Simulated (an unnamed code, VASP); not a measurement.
# TlCl: VASP beside the unnamed code

Aim: how closely do two programs agree when they are given the same cell, functional and k mesh? The cell is taken from a series of runs on this material, whose earlier steps may have relaxed, scaled, displaced or heated it; both programs get it as it stands.

Program: the unnamed code. Level of theory: plane waves, with VASP 6.6.1 beside it; PBE0. Results are calculated unless marked as measured.

### Step 1. Starting point

Symmetry: Pm-3m, No. 221, cubic system. The conventional cell has a = 3.834 Å, b = 3.834 Å, c = 3.834 Å, α = 90.00°, β = 90.00°, γ = 90.00°. Nearest to Tl lie 8 Cl at 3.32 Å. Nearest to Cl lie 8 Tl at 3.32 Å. Farther neighbours and most contacts between anions are not listed.

### Step 2. VASP: single point, PBE0

With cell and atoms fixed, the geometry can't cause a difference; cores, projectors, grids and the points listed under the comparison can.

Lines of VASP's logs that name or quote its potential files are left out.

The run reads the wave functions of an earlier VASP run, which isn't shown here.

Contents of INCAR:

```
SYSTEM = TlCl
PREC = Accurate
ENCUT = 400
EDIFF = 1E-06
NELM = 100
ISMEAR = 0
SIGMA = 0.02
LREAL = .FALSE.
ALGO = Normal
LHFCALC = .TRUE.
AEXX = 0.25
GGA = PE
LASPH = .TRUE.
NBANDS = 16
PRECFOCK = Fast
LORBIT = 11
LWAVE = .FALSE.
LCHARG = .FALSE.
KPAR = 8
ISIF = 2
```

Contents of POSCAR:

```
TlCl
1.0
    3.8340000000      0.0000000000      0.0000000000
    0.0000000000      3.8340000000      0.0000000000
    0.0000000000      0.0000000000      3.8340000000
Tl Cl
1 1
Direct
    0.0000000000      0.0000000000      0.0000000000
    0.5000000000      0.5000000000      0.5000000000
```

Contents of KPOINTS:

```
Automatic mesh
0
Gamma
4 4 4
0 0 0
```

Potentials, in the order of the species: Tl_d and Cl (PBE family, release 64).

Command:

```console
$ mpirun -np 8 vasp_std
```

Numbers of over 12 decimals in the logs are rounded to 6 here.

The log of the run:

```text
[banner, memory and clock lines left out]
running    8 mpi-ranks, on    1 nodes
 distrk:  each k-point on    1 cores,    8 groups
 distr:  one band on    1 cores,    1 groups

 POSCAR found type information on POSCAR TlCl
 POSCAR found :  2 types and       2 ions
|                                                                             |
|           W    W    AA    RRRRR   N    N  II  N    N   GGGG   !!!           |
|           W    W   A  A   R    R  NN   N  II  NN   N  G    G  !!!           |
|           W    W  A    A  R    R  N N  N  II  N N  N  G       !!!           |
|           W WW W  AAAAAA  RRRRR   N  N N  II  N  N N  G  GGG   !            |
|           WW  WW  A    A  R   R   N   NN  II  N   NN  G    G                |
|           W    W  A    A  R    R  N    N  II  N    N   GGGG   !!!           |
|                                                                             |
|     For optimal performance we recommend to set                             |
|       NCORE = 2 up to number-of-cores-per-socket                            |
|     NCORE specifies how many cores store one orbital (NPAR=cpu/NCORE).      |
|     This setting can greatly improve the performance of VASP for DFT.       |
|     The default, NCORE=1 might be grossly inefficient on modern             |
|     multi-core architectures or massively parallel machines. Do your        |
|     Unfortunately you need to use the default for GW and RPA                |
|     calculations (for HF NCORE is supported but not extensively tested      |
|     yet).                                                                   |
|                                                                             |

 LDA part: xc-table for (Slater+PW92), standard interpolation
 found WAVECAR, reading the header
 POSCAR, INCAR and KPOINTS ok, starting setup
 FFT: planning ... GRIDC
 FFT: planning ... GRID_SOFT
 FFT: planning ... GRID
 reading WAVECAR
 the WAVECAR file was read successfully
 initial charge from wavefunction
 entering main loop
       N       E                     dE             d eps       ncg     rms          rms(c)
DAV:   1    -0.784390239597E+01   -0.78439E+01   -0.29892E-01   320   0.424E+00    0.825E-01
DAV:   2    -0.784870571591E+01   -0.48033E-02   -0.32273E-02   352   0.871E-01    0.449E-01
DAV:   3    -0.784754683115E+01    0.11589E-02   -0.24007E-03   408   0.361E-01    0.234E-01
DAV:   4    -0.784733836576E+01    0.20847E-03   -0.54808E-04   376   0.171E-01    0.140E-01
DAV:   5    -0.784729571909E+01    0.42647E-04   -0.73671E-05   376   0.642E-02    0.851E-02
DAV:   6    -0.784727353717E+01    0.22182E-04   -0.10470E-05   400   0.266E-02    0.470E-02
DAV:   7    -0.784726565513E+01    0.78820E-05   -0.51092E-06   392   0.163E-02    0.243E-02
DAV:   8    -0.784726320208E+01    0.24530E-05   -0.17001E-06   360   0.951E-03    0.129E-02
DAV:   9    -0.784726251574E+01    0.68633E-06   -0.52397E-07   200   0.569E-03
   1 F= -.78472625E+01 E0= -.78472625E+01  d E =-.190405E-29
```

Parts of OUTCAR (step 2):

```text
ion  position               nearest neighbor table
   1  0.000  0.000  0.000-   2 3.32   2 3.32   2 3.32   2 3.32   2 3.32   2 3.32   2 3.32   2 3.32

  LATTYP: Found a simple cubic cell.
 ALAT       =     3.8340000000

 Subroutine GETGRP returns: Found 48 space group operations
 (whereof 48 operations were pure point group operations)

The static configuration has the point symmetry O_h .

 Found     10 irreducible k-points:

   k-points           NKPTS =     10   k-points in BZ     NKDIM =     64   number of bands    NBANDS=     16

   dimension x,y,z NGX =    28 NGY =   28 NGZ =   28
   dimension x,y,z NGXF=    56 NGYF=   56 NGZF=   56

   ENCUT  =  400.0 eV  29.40 Ry    5.42 a.u.   6.25  6.25  6.25*2*pi/ulx,y,z

   NELECT =      20.0000    total number of electrons

 k-points in reciprocal lattice and weights: Automatic mesh
   0.00000000  0.00000000  0.00000000       0.016
   0.25000000  0.00000000  0.00000000       0.094
   0.50000000  0.00000000  0.00000000       0.047
   0.25000000  0.25000000  0.00000000       0.188
   0.50000000  0.25000000  0.00000000       0.188
   0.50000000  0.50000000  0.00000000       0.047
   0.25000000  0.25000000  0.25000000       0.125
   0.50000000  0.25000000  0.25000000       0.188
   0.50000000  0.50000000  0.25000000       0.094
   0.50000000  0.50000000  0.50000000       0.016

  exchange ACFDT corr.  =         0.00000000  see jH, gK, PRB 81, 115126

 average (electrostatic) potential at core
       1 -79.1414       2 -86.9540

 E-fermi :   1.9522

 k-point     1 :       0.0000    0.0000    0.0000
  band No.  band energies     occupation
    ...
      6      -9.2107      2.00000
      7      -2.9758      2.00000
      8      -0.1375      2.00000
      9      -0.1375      2.00000
     10      -0.1375      2.00000
     11      11.2704      0.00000
     12      11.2704      0.00000
     13      11.5297      0.00000
     14      11.5297      0.00000
     15      11.5297      0.00000
    ...

 k-point     2 :       0.2500    0.0000    0.0000
  band No.  band energies     occupation
    ...
      6      -9.2069      2.00000
      7      -3.6291      2.00000
      8       0.0856      2.00000
      9       0.0856      2.00000
     10       0.6023      2.00000
     11       7.8423      0.00000
     12      10.8195      0.00000
     13      10.8195      0.00000
     14      11.6634      0.00000
     15      14.1085      0.00000
    ...

 k-point     3 :       0.5000    0.0000    0.0000
  band No.  band energies     occupation
    ...
      6      -9.2032      2.00000
      7      -4.1802      2.00000
      8       0.3267      2.00000
      9       0.3267      2.00000
     10       1.7961      2.00000
     11       5.3277      0.00000
     12      10.1292      0.00000
     13      10.1292      0.00000
     14      12.2935      0.00000
     15      15.0709      0.00000
    ...

  Total        0.2407921      0.2407921      0.2407921     -0.0000000     -0.0000000      0.0000000
  in kB        6.8453637      6.8453637      6.8453637     -0.0000000     -0.0000000      0.0000000
  external PRESSURE =       6.8453637 kB  Pullay stress =       0.0000000 kB

  energy-cutoff  :      400.00
  volume of cell :       56.36
      direct lattice vectors                 reciprocal lattice vectors
     3.834000000  0.000000000  0.000000000     0.260824204  0.000000000  0.000000000
     0.000000000  3.834000000  0.000000000     0.000000000  0.260824204  0.000000000
     0.000000000  0.000000000  3.834000000     0.000000000  0.000000000  0.260824204

 POSITION                                       TOTAL-FORCE (eV/Angst)
 -----------------------------------------------------------------------------------
      0.00000      0.00000      0.00000         0.000000      0.000000      0.000000
      1.91700      1.91700      1.91700         0.000000      0.000000      0.000000
 -----------------------------------------------------------------------------------
    total drift:                               -0.000000      0.000000     -0.000000

  FREE ENERGIE OF THE ION-ELECTRON SYSTEM (eV)
  ---------------------------------------------------
  free  energy   TOTEN  =        -7.8472625157 eV

  energy  without entropy=       -7.8472625157  energy(sigma->0) =       -7.84726252

 total charge
# of ion       s       p       d       tot
------------------------------------------
    1        1.345   0.099   9.689  11.133
    2        1.594   3.527   0.000   5.121
--------------------------------------------------
tot          2.939   3.626   9.689  16.254

[... 3 further parts left out ...]
```

The k-mesh is coarse for unscreened exact exchange, which converges slowly with it.

### Step 3. The unnamed code: single point, PBE0

The unnamed code runs on its default PAW (the set named soft_2) files.

The same cell, functional, mesh and smearing now go to the unnamed code, which takes its cutoff from its data sets.

Contents of input.yaml:

```yaml
crystal:
  lattice:
    - [3.834, 0.0, 0.0]
    - [0.0, 3.834, 0.0]
    - [0.0, 0.0, 3.834]
  atoms:
    - { symbol: Tl, position: [0.0, 0.0, 0.0] }
    - { symbol: Cl, position: [0.5, 0.5, 0.5] }
kpoints:
  mp_grid: { grid: [4, 4, 4] }
  band_path:
    path: [[0.0, 0.0, 0.0], [0.0, 0.5, 0.0], [0.5, 0.5, 0.0], [0.5, 0.5, 0.5]]
    npoints: 1
hamiltonian:
  xc: pbe0
scf:
  occupations: { method: gaussian, width: 0.02 }
  n_extra_bands: 5
output:
  eigenvalues: true
  populations: true
```

Command:

```console
$ dft run input.yaml --threads 8 --pin off --max-ram 16384MiB --backend cpu --events-out ev --progress --plain --runs-dir out
```

The log of the run:

```text
scf.n_extra_bands = 5 over 10 filled bands (N_el = 20.0): the run solves 15 bands
Engine: dft, aarch64-unknown-linux-gnu
Pseudopotentials: kind: paw
Pseudopotential: Tl, paw, valence charge 13, recommended cutoff 420 eV (normal), Tl.paw
Pseudopotential: Cl, paw, valence charge 7, recommended cutoff 420 eV (normal), Cl.paw
Functional definition: PBE0
  parameter a = 0.25
  parameter kappa = 0.804
  parameter beta = 0.066725
  exchange = (1 - a)*pbe_x(kappa = kappa, mu = beta*pi^2/3) + a*exact_x
  correlation = pbe_c(beta = beta)
Crystal: 2 atoms, lattice volume = 56.358 Å³
Basis set: ecut = 420 eV, 1141 PW (Γ)
Bands: 15, of which v1, the nominal top of the filled ones, is band 10 counted from 1 (9 counted from 0)
Symmetry: 48 space group operations
Space group: Pm-3m (ITA 221), of the structure as read, at distance tolerance 3.8e-5 Å
k-points: 10 of 64
Non-local potential: Tl, projectors of the file, l = 0: 2, l = 1: 2, l = 2: 2, l = 3: 1
Non-local potential: Cl, projectors of the file, l = 0: 2, l = 1: 2, l = 2: 2
PAW form: soft (Blöchl's): semilocal exchange-correlation on the pseudo side does not see the compensation charge
PAW frozen core: Tl, regenerated for the run's functional, and the local potential with it (the file was generated under x = pbe(κ = 0.804, μ = 0.219515), c = pbe(β = 0.066725))
PAW frozen core: Cl, regenerated for the run's functional, and the local potential with it (the file was generated under x = pbe(κ = 0.804, μ = 0.219515), c = pbe(β = 0.066725))
PAW one-centre angular grid: Tl, 590 points (default); XC on 64 Gauss nodes
PAW one-centre angular grid: Cl, 110 points (default); XC on 64 Gauss nodes
Initial density: superposition of atomic densities (neutral atoms: chi_scale 0, normalization atom), corrected by the library's trained network
Initial wavefunctions: pseudopotential atomic-orbital guess
Functional: x = pbe(κ = 0.804, μ = 0.219515), c = pbe(β = 0.066725), warm-up for x = 0.75 pbe(κ = 0.804, μ = 0.219515) + 0.25 exact, c = pbe(β = 0.066725)
SCF iter   1: F=—  HF=-12525.591954 eV  |F-HF|=—  |Δ(HF+E_count)|=         —  Δρ=1.16e-3  dr2=1.09e-3  ethr=1.77e-3  ⟨swp⟩=9.5  Hψ=670  notcnv=0
preconditioner: auto → none  [insulator: Δε(μ)=2.058 eV  Ē_g=14.499 eV  σ=0.020 eV  W_gap=1.00  n_scr=6 (ndim 8)  ℏωp=22.1 eV  f_vac=0.000  D(μ)=0.00/eV (n_scr^D=0)]
SCF iter   2: F=-12525.591829 eV  HF=-12525.591910 eV  |F-HF|=8.05e-5  |Δ(HF+E_count)|=   4.42e-5  Δρ=3.69e-4  dr2=1.14e-4  ethr=5.45e-6  ⟨swp⟩=5.0  Hψ=482  notcnv=0  defer=4
SCF 1 stopped early in 2 iterations: F = -12525.591829 eV  dr2 = 1.14e-4
  greatest PAW one-centre occupation: 0.967 electrons in one spin orbital (limit 2), on the Tl atom at site 0 (counted from 0), in its partial waves of l = 2
Initial density: handed on by an earlier stage of this run
Initial wavefunctions: those handed on with the density
Functional: x = 0.75 pbe(κ = 0.804, μ = 0.219515) + 0.25 exact, c = pbe(β = 0.066725)
Frozen-core exchange: fock
SCF iter   1: F=—  HF=-12526.988163 eV  |F-HF|=—  |Δ(HF+E_count)|=         —  Δρ=4.71e-3  dr2=1.42e-2  ethr=5.70e-6  ⟨swp⟩=6.5  Hψ=696  notcnv=0
preconditioner: auto → none  [insulator: Δε(μ)=3.521 eV  Ē_g=17.206 eV  σ=0.020 eV  W_gap=1.00  n_scr=6 (ndim 8)  ℏωp=22.1 eV  f_vac=0.000  D(μ)=0.00/eV (n_scr^D=0)]
SCF iter   2: F=—  HF=-12526.983080 eV  |F-HF|=—  |Δ(HF+E_count)|=   5.08e-3  Δρ=1.68e-3  dr2=1.87e-3  ethr=5.70e-6  ⟨swp⟩=3.0  Hψ=425  notcnv=0
SCF iter   3: F=—  HF=-12526.988739 eV  |F-HF|=—  |Δ(HF+E_count)|=   5.66e-3  Δρ=9.47e-4  dr2=6.05e-4  ethr=5.16e-6  ⟨swp⟩=3.2  Hψ=361  notcnv=0
iter 4 solved again at ethr=5.36e-8 eV; its pass at ethr=2.79e-6 eV (dr2=1.07e-5 eV) is discarded
SCF iter   4: F=—  HF=-12526.988526 eV  |F-HF|=—  |Δ(HF+E_count)|=   2.13e-4  Δρ=1.45e-4  dr2=2.48e-5  ethr=5.36e-8  ⟨swp⟩=3.2  Hψ=562  notcnv=0
SCF iter   5: F=-12526.988591 eV  HF=-12526.988595 eV  |F-HF|=3.83e-6  |Δ(HF+E_count)|=   6.86e-5  Δρ=7.13e-5  dr2=6.31e-6  ethr=5.36e-8  ⟨swp⟩=3.0  Hψ=315  notcnv=0
SCF 2 stopped early in 5 iterations: F = -12526.988591 eV  dr2 = 6.31e-6
  greatest PAW one-centre occupation: 0.969 electrons in one spin orbital (limit 2), on the Tl atom at site 0 (counted from 0), in its partial waves of l = 2
hybrid outer 1: dexx = +6.584e-3 eV, tail = 1.84e-5 eV
Frozen-core exchange: fock
SCF iter   1: F=—  HF=-12526.988465 eV  |F-HF|=—  |Δ(HF+E_count)|=         —  Δρ=3.71e-5  dr2=5.35e-7  ethr=4.59e-7  ⟨swp⟩=4.8  Hψ=373  notcnv=0
preconditioner: auto → none  [insulator: Δε(μ)=3.491 eV  Ē_g=17.163 eV  σ=0.020 eV  W_gap=1.00  n_scr=6 (ndim 8)  ℏωp=22.1 eV  f_vac=0.000  D(μ)=0.00/eV (n_scr^D=0)]
SCF iter   2: F=—  HF=-12526.988465 eV  |F-HF|=—  |Δ(HF+E_count)|=   3.69e-7  Δρ=2.27e-5  dr2=2.33e-7  ethr=2.20e-9  ⟨swp⟩=4.0  Hψ=362  notcnv=0
iter 3 solved again at ethr=5.78e-11 eV; its pass at ethr=9.63e-10 eV (dr2=1.16e-8 eV) is discarded
SCF iter   3: F=-12526.988465 eV  HF=-12526.988465 eV  |F-HF|=6.37e-10  |Δ(HF+E_count)|=   6.92e-8  Δρ=7.12e-6  dr2=1.33e-8  ethr=5.78e-11  ⟨swp⟩=3.3  Hψ=618  notcnv=0  defer=3
SCF 3 converged in 3 iterations: F = -12526.988465 eV  dr2 = 1.33e-8
hybrid outer 2: dexx = +4.305e-7 eV, tail = 3.17e-8 eV, Δε = 3.08e-3 eV (about 1.67e-4 eV left of the loop's levels)
NSCF: frozen V_eff on 4 k-points
hybrid SCF converged: 2 outer / 8 inner (+2 warm-up), last move |dexx| = 4.30e-7 eV, tail = 3.17e-8 eV
Stability not checked: this state was not tested for a lower state beside it, because the functional holds exact exchange (a hybrid, or Hartree-Fock), whose exchange loop this test does not read (fock_operator; see scf.lower_state_search)
Free energy (F): -12526.988465 eV
Frozen-core exchange: fock
Harris-Foulkes:  -12526.988465 eV  (|F-HF|=6.37e-10)
Internal energy: -12526.988465 eV  (E = F + TS)
E sigma→0 (E₀):  -12526.988465 eV
Fermi energy:    6.057064 eV
--- Per-component energies (eV) ---
  E_band       = -76.491435
  E_kinetic    = 493.740830
  E_local      = -1193.064254  (includes V_loc(G=0)·N_el)
  E_nonlocal   = 345.361800
  E_hartree    = 424.012942
  E_xc         = -260.497001
  E_vxc        = -204.177569  (∫ρ·V_xc dr)
  E_exx        = -51.335961  (= α·E_x^exact, valence–valence)
  E_paw        = -10850.030248  (= ΣΔE_a)
  E_vpaw       = -263.705554  (= ΣTr[D̂ρ^β])
  E_aug_tail   = 0.000125  (compensation charges beyond the density's cutoff)
  E_ewald      = -1435.613851
  E_core_change = 0.437152  (= ΣΔE_core)
  E_smearing   = -0.000000  (= −TS)
  E_closure    = -0.000000  (closes the sum)
  Σ components = -12526.988465   (vs F -12526.988465, Δ=0.00e0)
--- Band table (eV; the first three rows and the last of 10) ---
  k-point 0: bands = [... 6 lower, -0.4772, 2.3634, 2.3634, 2.3634, 13.7346, 13.7346, 14.0177, 14.0177, ... 1 higher]
  k-point 1: bands = [... 6 lower, -1.1289, 2.5883, 2.5883, 3.1074, 10.3265, 13.2991, 13.2991, 14.1230, ... 1 higher]
  k-point 2: bands = [... 6 lower, -1.6817, 2.8317, 2.8317, 4.3114, 7.8027, 12.6037, 12.6037, 14.7398, ... 1 higher]
  k-point 9: bands = [... 6 lower, 1.8080, 1.8080, 1.8080, 2.2766, 8.2854, 8.2854, 8.2854, 19.0961, ... 1 higher]
--- Löwdin populations: 2 sites ---
  site symbol       q [e]
     0     Tl     12.6094
     1     Cl      7.3589
  spilling = 0.001586 (of n_electrons = 20.000000)
```

The job ended after 5.2 s (8 threads of Arm Neoverse V1, shared host; peak memory 0.84 GiB).

The column dr2 measures how far the density is from self-consistency, as an energy; F and HF (Harris–Foulkes) agree once it is small.

### Step 4. Side by side

Known differences besides the potentials themselves: exact exchange at q = 0 is treated differently, which shows on coarse meshes; VASP keeps PBE cores, the unnamed code makes them for the functional; the cutoff is 420 eV in the unnamed code and 400 eV in VASP; VASP takes a coarser grid for exact exchange (PRECFOCK = Fast). Total energies have different zeros and are not compared.

Both answers:

| quantity | unnamed code | VASP | difference |
| --- | --- | --- | --- |
| gap on the k mesh (eV) | 3.491 | 3.532 | -0.040 |

A gap on the mesh is an upper bound, since the band edges may lie between its points; neither run holds spin-orbit coupling, which can move the band edges of a compound of Tl.

### Step 5. Outcome

```json
{
  "difference in gap on the k mesh (single point, PBE0)": "-0.040 eV"
}
```

**Reading.** The difference in gap on the k mesh is -0.040 eV (single point, PBE0), within the 0.08 eV picked in this series as the mark of a large difference. Such differences can come from data sets, numerical settings and the points named under the comparisons, not from the functional's error against experiment.

[Lines on the potential files, build, host, timing and source positions are cut from VASP's logs without a mark.]

[Logs are printed without paths, hosts, clocks, repeated set-up lines and the standing remarks that a program may print on its own settings, such as how far it seeks lower states.]

[Hosts, paths, dates, database ids (printed as entryN), source tags and the programs' standing remarks are cut or masked in the printed files.]

[VASP runs that did not converge can be left out without a line of their own.]
